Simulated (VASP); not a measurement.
# HfSiO4 (Hafnon): accuracy against cost in the number of MPI ranks and speed settings

A convergence test on HfSiO4 (Hafnon): the number of MPI ranks and speed settings. The series runs use r2SCAN. The number of MPI ranks tried: 1 ranks; 2 ranks; 4 ranks; 8 ranks. The speed settings tried: KPAR = 1, NCORE = 1; KPAR = 1, NCORE = 2; KPAR = 1, NCORE = 8; KPAR = 2, NCORE = 1; KPAR = 2, NCORE = 4; KPAR = 8, NCORE = 1; LREAL = Auto; NSIM = 1; NSIM = 8; ALGO = Fast; ISYM = 0; PREC = Normal; LPLANE = .FALSE.. The start is a cell from a database of measured crystal structures.

Method: r2SCAN; plane waves and PAW (Hf_pv, Si, O), in VASP 6.6.1.

## 1. Starting point

Symmetry: I4_1/amd, No. 141, tetragonal system. Conventional cell: a = 6.572 Å, b = 6.572 Å, c = 5.963 Å, α = 90.00°, β = 90.00°, γ = 90.00°. Hf has 8 O at 2.11 to 2.26 Å nearest. Si has 4 O at 1.62 Å nearest. O has 1 Si at 1.62 Å and 2 Hf at 2.11 to 2.26 Å nearest. Farther neighbours and most contacts between anions are not listed.

Coordinates:

```cif
data_structure
_symmetry_space_group_name_H-M 'P 1'
_symmetry_Int_Tables_number 1
_cell_length_a 5.5217
_cell_length_b 5.5217
_cell_length_c 5.5217
_cell_angle_alpha 106.953
_cell_angle_beta 106.953
_cell_angle_gamma 114.635
_cell_volume 128.80
loop_
_atom_site_label
_atom_site_type_symbol
_atom_site_fract_x
_atom_site_fract_y
_atom_site_fract_z
_atom_site_occupancy
Hf1 Hf 0.75000 0.25000 0.50000 1
Hf2 Hf 0.00000 0.00000 0.00000 1
Si3 Si 0.25000 0.75000 0.50000 1
Si4 Si 0.50000 0.50000 0.00000 1
O5 O 0.13530 0.31980 0.81550 1
O6 O 0.06980 0.75430 0.68450 1
O7 O 0.50430 0.31980 0.18450 1
O8 O 0.06980 0.38530 0.31550 1
O9 O 0.61470 0.93020 0.68450 1
O10 O 0.68020 0.86470 0.18450 1
O11 O 0.24570 0.93020 0.31550 1
O12 O 0.68020 0.49570 0.81550 1
```

## 2. Number of MPI ranks: 1 ranks

The same run on more MPI ranks shows how well it scales. r2SCAN adds the kinetic-energy density, costs more than a GGA and is run with LASPH.

The input, INCAR:

```
SYSTEM = HfSiO4
PREC = Accurate
ENCUT = 520
EDIFF = 1E-06
NELM = 100
ISMEAR = -1
SIGMA = 0.05
LREAL = .FALSE.
ALGO = Normal
METAGGA = R2SCAN
LASPH = .TRUE.
NBANDS = 50
LORBIT = 11
LWAVE = .FALSE.
LCHARG = .FALSE.
ISIF = 2
```

The input, POSCAR:

```
HfSiO4
1.0
   -3.2862500000      3.2862500000      2.9816000000
    3.2862500000     -3.2862500000      2.9816000000
    3.2862500000      3.2862500000     -2.9816000000
Hf Si O
2 2 8
Direct
    0.7500000000      0.2500000000      0.5000000000
    0.0000000000      0.0000000000      0.0000000000
    0.2500000000      0.7500000000      0.5000000000
    0.5000000000      0.5000000000      0.0000000000
    0.1353000000      0.3198000000      0.8155000000
    0.0698000000      0.7543000000      0.6845000000
    0.5043000000      0.3198000000      0.1845000000
    0.0698000000      0.3853000000      0.3155000000
    0.6147000000      0.9302000000      0.6845000000
    0.6802000000      0.8647000000      0.1845000000
    0.2457000000      0.9302000000      0.3155000000
    0.6802000000      0.4957000000      0.8155000000
```

The input, KPOINTS:

```
Automatic mesh
0
Gamma
5 5 5
0 0 0
```

The projector-augmented-wave data sets are Hf_pv, Si and O (PBE family, release 64).

Started as:

```console
$ mpirun -np 1 vasp_std
```

What it wrote:

```text
[banner, memory and clock lines left out]
running    1 mpi-ranks, on    1 nodes
 distrk:  each k-point on    1 cores,    1 groups
 distr:  one band on    1 cores,    1 groups

 POSCAR found type information on POSCAR HfSiO
 POSCAR found :  3 types and      12 ions
|                                                                             |
|               ----> ADVICE to this user running VASP <----                  |
|                                                                             |
|     You enforced a specific xc type in the INCAR file but a different       |
|     [... a line on the potential file left out ...]
|     I HOPE YOU KNOW WHAT YOU ARE DOING!                                     |
|                                                                             |

 LDA part: xc-table for (None), standard interpolation
 POSCAR, INCAR and KPOINTS ok, starting setup
 FFT: planning ... GRIDC
 FFT: planning ... GRID_SOFT
 FFT: planning ... GRID
 WAVECAR not read
 entering main loop
       N       E                     dE             d eps       ncg     rms          rms(c)
DAV:   1     0.360920386282E+03    0.36092E+03   -0.43408E+04  1800   0.153E+03
DAV:   2    -0.207211393876E+03   -0.56813E+03   -0.54985E+03  2208   0.377E+02
DAV:   3    -0.236348927828E+03   -0.29138E+02   -0.28998E+02  2176   0.823E+01
DAV:   4    -0.236709299068E+03   -0.36037E+00   -0.35988E+00  2312   0.999E+00
DAV:   5    -0.236714020738E+03   -0.47217E-02   -0.47198E-02  2256   0.106E+00    0.768E+01
DAV:   6    -0.196920374183E+03    0.39794E+02   -0.40040E+01  2062   0.308E+01    0.548E+01
DAV:   7    -0.197684399727E+03   -0.76403E+00   -0.81368E+00  2288   0.127E+01    0.359E+01
DAV:   8    -0.197950499548E+03   -0.26610E+00   -0.43673E+00  2120   0.102E+01    0.181E+01
DAV:   9    -0.197650805348E+03    0.29969E+00   -0.17347E+00  2068   0.611E+00    0.317E+00
DAV:  10    -0.197645126734E+03    0.56786E-02   -0.36571E-02  2080   0.109E+00    0.160E+00
DAV:  11    -0.197644848654E+03    0.27808E-03   -0.20722E-03  2272   0.227E-01    0.782E-01
DAV:  12    -0.197645113275E+03   -0.26462E-03   -0.32407E-04  2212   0.948E-02    0.108E+00
DAV:  13    -0.197644876269E+03    0.23701E-03   -0.10643E-03  2008   0.175E-01    0.202E-01
DAV:  14    -0.197644860404E+03    0.15865E-04   -0.65181E-05  2308   0.400E-02    0.636E-02
DAV:  15    -0.197644854932E+03    0.54724E-05   -0.10897E-05  2088   0.146E-02    0.398E-02
DAV:  16    -0.197644850841E+03    0.40906E-05   -0.47665E-07  1206   0.434E-03    0.115E-02
DAV:  17    -0.197644850538E+03    0.30350E-06   -0.90700E-08  1064   0.165E-03
   1 F= -.19764485E+03 E0= -.19764485E+03  d E =-.703873E-10
```

The job ended after 4.5 min (1 MPI rank of Intel Xeon 6975P-C (Granite Rapids), shared host; peak memory 0.32 GiB).

The logs omit lines about the potential files and the build; timing stands in the text.

From OUTCAR (step 2):

```text
ion  position               nearest neighbor table
   1  0.750  0.250  0.500-   5 2.11   7 2.11  10 2.11  12 2.11   9 2.26   6 2.26   8 2.26  11 2.26
                             3 2.98   3 2.98   2 3.61   2 3.61   2 3.61   2 3.61
   2  0.000  0.000  0.000-   6 2.11   8 2.11   9 2.11  11 2.11   7 2.26  10 2.26   5 2.26  12 2.26
                             4 2.98   4 2.98   1 3.61   1 3.61   1 3.61   1 3.61
   3  0.250  0.750  0.500-   6 1.62   8 1.62   9 1.62  11 1.62   1 2.98   1 2.98
   4  0.500  0.500  0.000-   5 1.62   7 1.62  10 1.62  12 1.62   2 2.98   2 2.98
   5  0.135  0.320  0.816-   4 1.62   1 2.11   2 2.26
   6  0.070  0.754  0.684-   3 1.62   2 2.11   1 2.26
   7  0.504  0.320  0.184-   4 1.62   1 2.11   2 2.26
   8  0.070  0.385  0.316-   3 1.62   2 2.11   1 2.26
   9  0.615  0.930  0.684-   3 1.62   2 2.11   1 2.26
  10  0.680  0.865  0.184-   4 1.62   1 2.11   2 2.26
  11  0.246  0.930  0.316-   3 1.62   2 2.11   1 2.26
  12  0.680  0.496  0.816-   4 1.62   1 2.11   2 2.26

  LATTYP: Found a body centered tetragonal cell.
 ALAT       =     6.5725000000
 C/A-ratio  =     0.9072955496

 Subroutine GETGRP returns: Found 16 space group operations
 (whereof  8 operations were pure point group operations)

The static configuration has the point symmetry D_2d.
 The point group associated with its full space group is D_4h.

 Found     18 irreducible k-points:

   k-points           NKPTS =     18   k-points in BZ     NKDIM =     18   number of bands    NBANDS=     50

   dimension x,y,z NGX =    42 NGY =   42 NGZ =   42
   dimension x,y,z NGXF=    84 NGYF=   84 NGZF=   84

   ENCUT  =  520.0 eV  38.22 Ry    6.18 a.u.  10.27 10.27 10.27*2*pi/ulx,y,z

   NELECT =      76.0000    total number of electrons

 k-points in reciprocal lattice and weights: Automatic mesh
   0.00000000  0.00000000  0.00000000       0.008
   0.20000000 -0.00000000  0.00000000       0.064
   0.40000000 -0.00000000  0.00000000       0.064
   0.20000000  0.20000000  0.00000000       0.064
   0.40000000  0.20000000  0.00000000       0.128
  -0.40000000  0.20000000 -0.00000000       0.128
  -0.20000000  0.20000000  0.00000000       0.032
   0.40000000  0.40000000  0.00000000       0.064
  -0.40000000  0.40000000  0.00000000       0.032
[...]
-0.40000000  0.40000000  0.40000000       0.032
  -0.40000000 -0.40000000  0.40000000       0.016

 average (electrostatic) potential at core
       1 -43.6081       2 -43.6081       3 -87.3378       4 -87.3378       5 -74.0636
       6 -74.0636       7 -74.0636       8 -74.0636       9 -74.0636      10 -74.0636
      11 -74.0636      12 -74.0636

 E-fermi :   3.9139

 k-point     1 :       0.0000    0.0000    0.0000
  band No.  band energies     occupation
    ...
     34       2.1839      2.00000
     35       2.2840      2.00000
     36       2.2840      2.00000
     37       2.3043      2.00000
     38       2.8823      2.00000
     39       9.2212      0.00000
     40       9.5016      0.00000
     41       9.6821      0.00000
     42       9.6821      0.00000
     43       9.8728      0.00000
    ...

 k-point     2 :       0.2000   -0.0000    0.0000
  band No.  band energies     occupation
    ...
     34       1.9609      2.00000
     35       2.2009      2.00000
     36       2.3163      2.00000
     37       2.4672      2.00000
     38       2.8031      2.00000
     39       9.1533      0.00000
     40       9.4080      0.00000
     41       9.6573      0.00000
     42       9.8565      0.00000
     43      10.4789      0.00000
    ...

 k-point     3 :       0.4000   -0.0000    0.0000
  band No.  band energies     occupation
    ...
     34       1.7550      2.00000
     35       2.0205      2.00000
     36       2.0559      2.00000
     37       2.6009      2.00000
     38       2.6966      2.00000
     39       9.1007      0.00000
     40       9.2952      0.00000
     41       9.9093      0.00000
     42      10.1448      0.00000
     43      10.4576      0.00000
    ...

  Total       -0.7402773     -0.7402773     -0.1124400      0.0000000     -0.0000000      0.0000000
  in kB       -9.2086174     -9.2086174     -1.3986879      0.0000000     -0.0000000      0.0000000
  external PRESSURE =      -6.6053076 kB  Pullay stress =       0.0000000 kB

  energy-cutoff  :      520.00
  volume of cell :      128.80
      direct lattice vectors                 reciprocal lattice vectors
    -3.286250000  3.286250000  2.981600000     0.000000000  0.152149106  0.167695197
     3.286250000 -3.286250000  2.981600000     0.152149106  0.000000000  0.167695197
     3.286250000  3.286250000 -2.981600000     0.152149106  0.152149106  0.000000000

 POSITION                                       TOTAL-FORCE (eV/Angst)
 -----------------------------------------------------------------------------------
     -0.00000      3.28625      1.49080        -0.000000     -0.000000      0.000000
      0.00000      0.00000      0.00000         0.000000     -0.000000      0.000000
      3.28625     -0.00000      1.49080         0.000000     -0.000000      0.000000
      0.00000      0.00000      2.98160         0.000000     -0.000000      0.000000
      3.28625      2.07362     -1.07457         0.000000     -0.211806     -0.175649
      4.49888      0.00000      0.41623         0.211806     -0.000000     -0.175649
      0.00000      1.21263      1.90703        -0.000000      0.211806     -0.175649
      2.07362      0.00000      0.41623        -0.211806      0.000000     -0.175649
      3.28625      1.21263      2.56537        -0.000000      0.211806      0.175649
      1.21263     -0.00000      4.05617         0.211806     -0.000000      0.175649
      3.28625     -1.21263      2.56537         0.000000     -0.211806      0.175649
      2.07362      3.28625      1.07457        -0.211806      0.000000      0.175649
 -----------------------------------------------------------------------------------
    total drift:                               -0.000000     -0.000000      0.000000

  FREE ENERGIE OF THE ION-ELECTRON SYSTEM (eV)
  ---------------------------------------------------
  free  energy   TOTEN  =      -197.6448505376 eV

  energy  without entropy=     -197.6448505375  energy(sigma->0) =     -197.64485054

 total charge
# of ion       s       p       d       tot
------------------------------------------
    1        0.292   6.586   1.320   8.199
    2        0.292   6.586   1.320   8.199
    3        0.659   1.028   0.000   1.687
    4        0.659   1.028   0.000   1.687
    5        1.562   3.650   0.000   5.212
    6        1.562   3.650   0.000   5.212
    7        1.562   3.650   0.000   5.212
    8        1.562   3.650   0.000   5.212
    9        1.562   3.650   0.000   5.212
   10        1.562   3.650   0.000   5.212
   11        1.562   3.650   0.000   5.212
   12        1.562   3.650   0.000   5.212
--------------------------------------------------
tot         14.400  44.428   2.641  61.469

[... 3 further parts left out ...]
```

The gap is read on the k-mesh alone, so it is an upper bound where the band edges lie off the mesh. Spin-orbit coupling is off here; with elements this heavy it splits and shifts levels by tenths of an eV or more. Harder data sets than Hf_pv exist (the GW ones), and pressures, volumes and forces can shift noticeably with them. The PAW data sets were made with PBE, which is usual practice but a small mismatch for other functionals.

This step gave:

```yaml
electronic_steps: 17
electrons: 76
bands: 50
irreducible_k_points: 18
symmetry_operations: 16
free_energy_toten: -197.6449 eV
fermi_energy: 3.914 eV
pressure: -0.6605 GPa
metallic: no
valence_top_at_k: 0, 0, 0
conduction_bottom_at_k: 0.2, 0.2, 0.2
least_direct_gap_at_k: 0, 0, 0
gap_on_the_k_mesh: 5.974 eV
least_direct_gap_on_the_k_mesh: 6.339 eV
```

The series starts at -16.4704 eV an atom and -0.66 GPa, after 17 cycles in 4.5 min.

## 3. Number of MPI ranks: 2 ranks

Edit INCAR of step 2 so:

```diff
@@ -15,2 +15,3 @@
 LCHARG = .FALSE.
+KPAR = 2
 ISIF = 2
```

POSCAR is that of step 2.

KPOINTS is that of step 2.

Started as:

```console
$ mpirun -np 2 vasp_std
```

What it wrote:

```text
[banner, memory and clock lines left out]
running    2 mpi-ranks, on    1 nodes
[...]
[... a notice as in an earlier step ...]

 LDA part: xc-table for (None), standard interpolation
 POSCAR, INCAR and KPOINTS ok, starting setup
[...]
entering main loop
       N       E                     dE             d eps       ncg     rms          rms(c)
[... 14 cycles as in an earlier step ...]
DAV:  15    -0.197644854932E+03    0.54723E-05   -0.10897E-05  2088   0.146E-02    0.398E-02
DAV:  16    -0.197644850841E+03    0.40906E-05   -0.47664E-07  1206   0.434E-03    0.115E-02
DAV:  17    -0.197644850538E+03    0.30355E-06   -0.90694E-08  1064   0.165E-03
   1 F= -.19764485E+03 E0= -.19764485E+03  d E =-.703873E-10
```

Run time: 2.5 min. Hardware: 2 MPI ranks; peak memory 0.64 GiB.

OUTCAR, selected parts (step 3):

```text
  Total       -0.7402774     -0.7402774     -0.1124400      0.0000000      0.0000000      0.0000000
  in kB       -9.2086189     -9.2086189     -1.3986883      0.0000000      0.0000000      0.0000000
  external PRESSURE =      -6.6053087 kB  Pullay stress =       0.0000000 kB

 POSITION                                       TOTAL-FORCE (eV/Angst)
 -----------------------------------------------------------------------------------
     -0.00000      3.28625      1.49080         0.000000     -0.000000     -0.000000
      0.00000      0.00000      0.00000         0.000000     -0.000000     -0.000000
      3.28625     -0.00000      1.49080         0.000000     -0.000000     -0.000000
      0.00000      0.00000      2.98160         0.000000     -0.000000     -0.000000
      3.28625      2.07362     -1.07457        -0.000000     -0.211806     -0.175649
      4.49888      0.00000      0.41623         0.211806     -0.000000     -0.175649
      0.00000      1.21263      1.90703         0.000000      0.211806     -0.175649
      2.07362      0.00000      0.41623        -0.211806     -0.000000     -0.175649
      3.28625      1.21263      2.56537         0.000000      0.211806      0.175649
      1.21263     -0.00000      4.05617         0.211806      0.000000      0.175649
      3.28625     -1.21263      2.56537         0.000000     -0.211806      0.175649
      2.07362      3.28625      1.07457        -0.211806      0.000000      0.175649
 -----------------------------------------------------------------------------------
    total drift:                               -0.000000     -0.000000      0.000000

[... 4 parts as in an earlier step ...]

[... 1 further part left out ...]
[key lines of the parts left out:]
E-fermi :   3.9139
```

Against the first of the series the energy stays within 0.01 meV an atom and the pressure within 0.01 GPa, after 17 cycles in 2.5 min.

## 4. Number of MPI ranks: 4 ranks

Edit INCAR of step 3 so:

```diff
@@ -15,3 +15,3 @@
 LCHARG = .FALSE.
-KPAR = 2
+KPAR = 4
 ISIF = 2
```

POSCAR is that of step 3.

KPOINTS is that of step 3.

Started as:

```console
$ mpirun -np 4 vasp_std
```

What it wrote:

```text
[banner, memory and clock lines left out]
running    4 mpi-ranks, on    1 nodes
[...]
[... a notice as in an earlier step ...]

 LDA part: xc-table for (None), standard interpolation
 POSCAR, INCAR and KPOINTS ok, starting setup
[...]
entering main loop
       N       E                     dE             d eps       ncg     rms          rms(c)
[... 14 cycles as in an earlier step ...]
DAV:  15    -0.197644854932E+03    0.54722E-05   -0.10897E-05  2088   0.146E-02    0.398E-02
[... 1 cycle as in an earlier step ...]
DAV:  17    -0.197644850538E+03    0.30351E-06   -0.90704E-08  1064   0.165E-03
   1 F= -.19764485E+03 E0= -.19764485E+03  d E =-.703873E-10
```

Wall time 1.8 min (4 MPI ranks); peak memory 1.3 GiB.

OUTCAR, selected parts (step 4):

```text
  Total       -0.7402773     -0.7402773     -0.1124400      0.0000000     -0.0000000      0.0000000
  in kB       -9.2086182     -9.2086182     -1.3986879      0.0000000     -0.0000000      0.0000000
  external PRESSURE =      -6.6053081 kB  Pullay stress =       0.0000000 kB

 POSITION                                       TOTAL-FORCE (eV/Angst)
 -----------------------------------------------------------------------------------
     -0.00000      3.28625      1.49080        -0.000000      0.000000      0.000000
      0.00000      0.00000      0.00000        -0.000000      0.000000      0.000000
      3.28625     -0.00000      1.49080        -0.000000      0.000000      0.000000
      0.00000      0.00000      2.98160        -0.000000      0.000000      0.000000
      3.28625      2.07362     -1.07457        -0.000000     -0.211806     -0.175649
      4.49888      0.00000      0.41623         0.211806      0.000000     -0.175649
      0.00000      1.21263      1.90703        -0.000000      0.211806     -0.175649
      2.07362      0.00000      0.41623        -0.211806      0.000000     -0.175649
      3.28625      1.21263      2.56537        -0.000000      0.211806      0.175649
      1.21263     -0.00000      4.05617         0.211806      0.000000      0.175649
      3.28625     -1.21263      2.56537        -0.000000     -0.211806      0.175649
      2.07362      3.28625      1.07457        -0.211806      0.000000      0.175649
 -----------------------------------------------------------------------------------
    total drift:                               -0.000000     -0.000000      0.000000

[... 4 parts as in an earlier step ...]

[... 1 further part left out ...]
[key lines of the parts left out:]
E-fermi :   3.9139
```

Against the first of the series the energy stays within 0.01 meV an atom and the pressure within 0.01 GPa, after 17 cycles in 1.8 min.

(Continued in part 2 of 4.)

[Lines on the potential files, build, host, timing and source positions are cut from VASP's logs without a mark.]

[Logs are printed without paths, hosts, clocks, repeated set-up lines and the standing remarks that a program may print on its own settings, such as how far it seeks lower states.]

[Hosts, paths, dates, database ids (printed as entryN), source tags and the programs' standing remarks are cut or masked in the printed files.]

[A measured line is paired with the nearest computed mode of its activity, which favours agreement.]

[In band tables of VASP the shares of atoms and orbitals are scaled to a sum of 1 inside the atoms' spheres.]
